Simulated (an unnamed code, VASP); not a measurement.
# Mo (bcc): VASP beside the unnamed code

One calculation is typed for both programs; each brings its own data sets. How far apart do they land? The cell is taken from a series of runs on this material, whose earlier steps may have relaxed, scaled, displaced or heated it; both programs get it as it stands.

Program: the unnamed code. Level of theory: plane waves, with VASP 6.6.1 beside it; PBE0. Results are calculated unless marked as measured.

### Step 1. Starting point

It takes space group Im-3m (No. 229, cubic). The conventional cell has a = 3.161 Å, b = 3.161 Å, c = 3.161 Å, α = 90.00°, β = 90.00°, γ = 90.00°. Nearest to Mo lie 8 Mo at 2.74 Å.

### Step 2. VASP: single point, PBE0

A single point takes one fixed geometry, so differences don't come from the geometry; what else differs is listed under the comparison.

Lines of VASP's logs that name or quote its potential files are left out.

The run reads the wave functions of an earlier VASP run, which isn't shown here.

Contents of INCAR:

```
SYSTEM = Mo
PREC = Accurate
ENCUT = 400
EDIFF = 1E-06
NELM = 100
ISMEAR = -1
SIGMA = 0.05
LREAL = .FALSE.
ALGO = Normal
LHFCALC = .TRUE.
AEXX = 0.25
GGA = PE
LASPH = .TRUE.
NBANDS = 13
PRECFOCK = Fast
LORBIT = 11
LWAVE = .FALSE.
LCHARG = .FALSE.
KPAR = 8
ISIF = 2
```

Contents of POSCAR:

```
Mo
1.0
   -1.5806215545      1.5806215545      1.5806215545
    1.5806215545     -1.5806215545      1.5806215545
    1.5806215545      1.5806215545     -1.5806215545
Mo
1
Direct
    0.0000000000      0.0000000000      0.0000000000
```

Contents of KPOINTS:

```
Automatic mesh
0
Gamma
10 10 10
0 0 0
```

PAW data sets: Mo_sv (PBE family, release 64).

On the command line:

```
$ mpirun -np 8 vasp_std
```

Numbers of over 12 decimals in the logs are rounded to 6 here.

The program printed:

```text
[banner, memory and clock lines left out]
running    8 mpi-ranks, on    1 nodes
 distrk:  each k-point on    1 cores,    8 groups
 distr:  one band on    1 cores,    1 groups

 POSCAR found type information on POSCAR Mo
 POSCAR found :  1 types and       1 ions
|                                                                             |
|           W    W    AA    RRRRR   N    N  II  N    N   GGGG   !!!           |
|           W    W   A  A   R    R  NN   N  II  NN   N  G    G  !!!           |
|           W    W  A    A  R    R  N N  N  II  N N  N  G       !!!           |
|           W WW W  AAAAAA  RRRRR   N  N N  II  N  N N  G  GGG   !            |
|           WW  WW  A    A  R   R   N   NN  II  N   NN  G    G                |
|           W    W  A    A  R    R  N    N  II  N    N   GGGG   !!!           |
|                                                                             |
|     For optimal performance we recommend to set                             |
|       NCORE = 2 up to number-of-cores-per-socket                            |
|     NCORE specifies how many cores store one orbital (NPAR=cpu/NCORE).      |
|     This setting can greatly improve the performance of VASP for DFT.       |
|     The default, NCORE=1 might be grossly inefficient on modern             |
|     multi-core architectures or massively parallel machines. Do your        |
|     Unfortunately you need to use the default for GW and RPA                |
|     calculations (for HF NCORE is supported but not extensively tested      |
|     yet).                                                                   |
|                                                                             |

 LDA part: xc-table for (Slater+PW92), standard interpolation
 found WAVECAR, reading the header
 POSCAR, INCAR and KPOINTS ok, starting setup
 FFT: planning ... GRIDC
 FFT: planning ... GRID_SOFT
 FFT: planning ... GRID
 reading WAVECAR
 the WAVECAR file was read successfully
 initial charge from wavefunction
 entering main loop
       N       E                     dE             d eps       ncg     rms          rms(c)
DAV:   1    -0.139994450961E+02   -0.13999E+02   -0.22870E-01  1242   0.456E+00    0.187E+00
DAV:   2    -0.140160985031E+02   -0.16653E-01   -0.19302E-02  1237   0.154E+00    0.954E-01
DAV:   3    -0.140169255731E+02   -0.82707E-03   -0.76985E-03  1222   0.107E+00    0.275E-01
DAV:   4    -0.140163035288E+02    0.62204E-03   -0.14757E-03  1257   0.438E-01    0.142E-01
DAV:   5    -0.140162241116E+02    0.79417E-04   -0.16689E-04  1317   0.130E-01    0.136E-01
DAV:   6    -0.140162045004E+02    0.19611E-04   -0.17826E-05  1312   0.468E-02    0.993E-02
DAV:   7    -0.140161991459E+02    0.53545E-05   -0.39273E-06  1167   0.253E-02    0.646E-02
DAV:   8    -0.140161988556E+02    0.29032E-06   -0.10481E-06   645   0.138E-02
   1 F= -.14016199E+02 E0= -.14015253E+02  d E =-.189171E-02
```

Hardware: 8 MPI ranks of Intel Xeon 6975P-C (Granite Rapids), shared host.

Parts of OUTCAR (step 2):

```text
ion  position               nearest neighbor table
   1  0.000  0.000  0.000-

  LATTYP: Found a body centered cubic cell.
 ALAT       =     3.1612431090

 Subroutine GETGRP returns: Found 48 space group operations
 (whereof 48 operations were pure point group operations)

The static configuration has the point symmetry O_h .

 Found     47 irreducible k-points:

   k-points           NKPTS =     47   k-points in BZ     NKDIM =   1000   number of bands    NBANDS=     13

   dimension x,y,z NGX =    18 NGY =   18 NGZ =   18
   dimension x,y,z NGXF=    36 NGYF=   36 NGZF=   36

   ENCUT  =  400.0 eV  29.40 Ry    5.42 a.u.   4.46  4.46  4.46*2*pi/ulx,y,z

   NELECT =      14.0000    total number of electrons

 k-points in reciprocal lattice and weights: Automatic mesh
   0.00000000  0.00000000  0.00000000       0.001
   0.10000000  0.00000000  0.00000000       0.012
   0.20000000  0.00000000  0.00000000       0.012
   0.30000000  0.00000000  0.00000000       0.012
   0.40000000  0.00000000  0.00000000       0.012
   0.50000000  0.00000000  0.00000000       0.006
   0.10000000  0.10000000  0.00000000       0.024
   0.20000000  0.10000000  0.00000000       0.048
   0.30000000  0.10000000  0.00000000       0.048
[...]
0.50000000  0.50000000  0.40000000       0.012
   0.50000000  0.50000000  0.50000000       0.001

  exchange ACFDT corr.  =         0.00000000  see jH, gK, PRB 81, 115126

 average (electrostatic) potential at core
       1 -63.7143

 E-fermi :  12.4521

 k-point     1 :       0.0000    0.0000    0.0000
  band No.  band energies     occupation
    ...
      4     -25.3818      2.00000
      5       3.5138      2.00000
      6      10.2550      2.00000
      7      10.2550      2.00000
      8      10.2550      2.00000
      9      15.1231      0.00000
     10      15.1231      0.00000
     11      28.4113      0.00000
     12      28.4113      0.00000
     13      28.4113      0.00000

 k-point     2 :       0.1000    0.0000    0.0000
  band No.  band energies     occupation
    ...
      4     -25.3801      2.00000
      5       3.9964      2.00000
      6       9.9824      2.00000
      7      10.2172      2.00000
      8      10.8072      2.00000
      9      14.7180      0.00000
     10      15.1102      0.00000
     11      28.7380      0.00000
     12      29.1893      0.00000
     13      29.2819      0.00000

 k-point     3 :       0.2000    0.0000    0.0000
  band No.  band energies     occupation
    ...
      3     -25.5507      2.00000
      4     -25.3783      2.00000
      5       5.1798      2.00000
      6       9.3219      2.00000
      7      10.0359      2.00000
      8      12.7449      0.00571
      9      14.3030      0.00000
     10      15.1367      0.00000
     11      28.9272      0.00000
     12      30.3331      0.00000
    ...

  Total       -0.5869843     -0.5869843     -0.5869843      0.0000000     -0.0000000     -0.0000000
  in kB      -59.5378852    -59.5378852    -59.5378852      0.0000000     -0.0000000     -0.0000000
  external PRESSURE =     -59.5378852 kB  Pullay stress =       0.0000000 kB

  energy-cutoff  :      400.00
  volume of cell :       15.80
      direct lattice vectors                 reciprocal lattice vectors
    -1.580621554  1.580621554  1.580621554     0.000000000  0.316331255  0.316331255
     1.580621554 -1.580621554  1.580621554     0.316331255  0.000000000  0.316331255
     1.580621554  1.580621554 -1.580621554     0.316331255  0.316331255  0.000000000

 POSITION                                       TOTAL-FORCE (eV/Angst)
 -----------------------------------------------------------------------------------
      0.00000      0.00000      0.00000        -0.000000      0.000000      0.000000
 -----------------------------------------------------------------------------------
    total drift:                                0.000000      0.000000      0.000000

  FREE ENERGIE OF THE ION-ELECTRON SYSTEM (eV)
  ---------------------------------------------------
  free  energy   TOTEN  =       -14.0161988556 eV

  energy  without entropy=      -14.0143071495  energy(sigma->0) =      -14.01525300

 total charge
# of ion       s       p       d       tot
------------------------------------------
    1        2.380   6.234   3.803  12.417

[... 3 further parts left out ...]
```

The k-mesh is coarse for a metal.

The run ends at a pressure of -5.95 GPa.

(Part 1 of 2 ends here.)

[Lines on the potential files, build, host, timing and source positions are cut from VASP's logs without a mark.]

[Logs are printed without paths, hosts, clocks, repeated set-up lines and the standing remarks that a program may print on its own settings, such as how far it seeks lower states.]

[Hosts, paths, dates, database ids (printed as entryN), source tags and the programs' standing remarks are cut or masked in the printed files.]

[VASP runs that did not converge can be left out without a line of their own.]
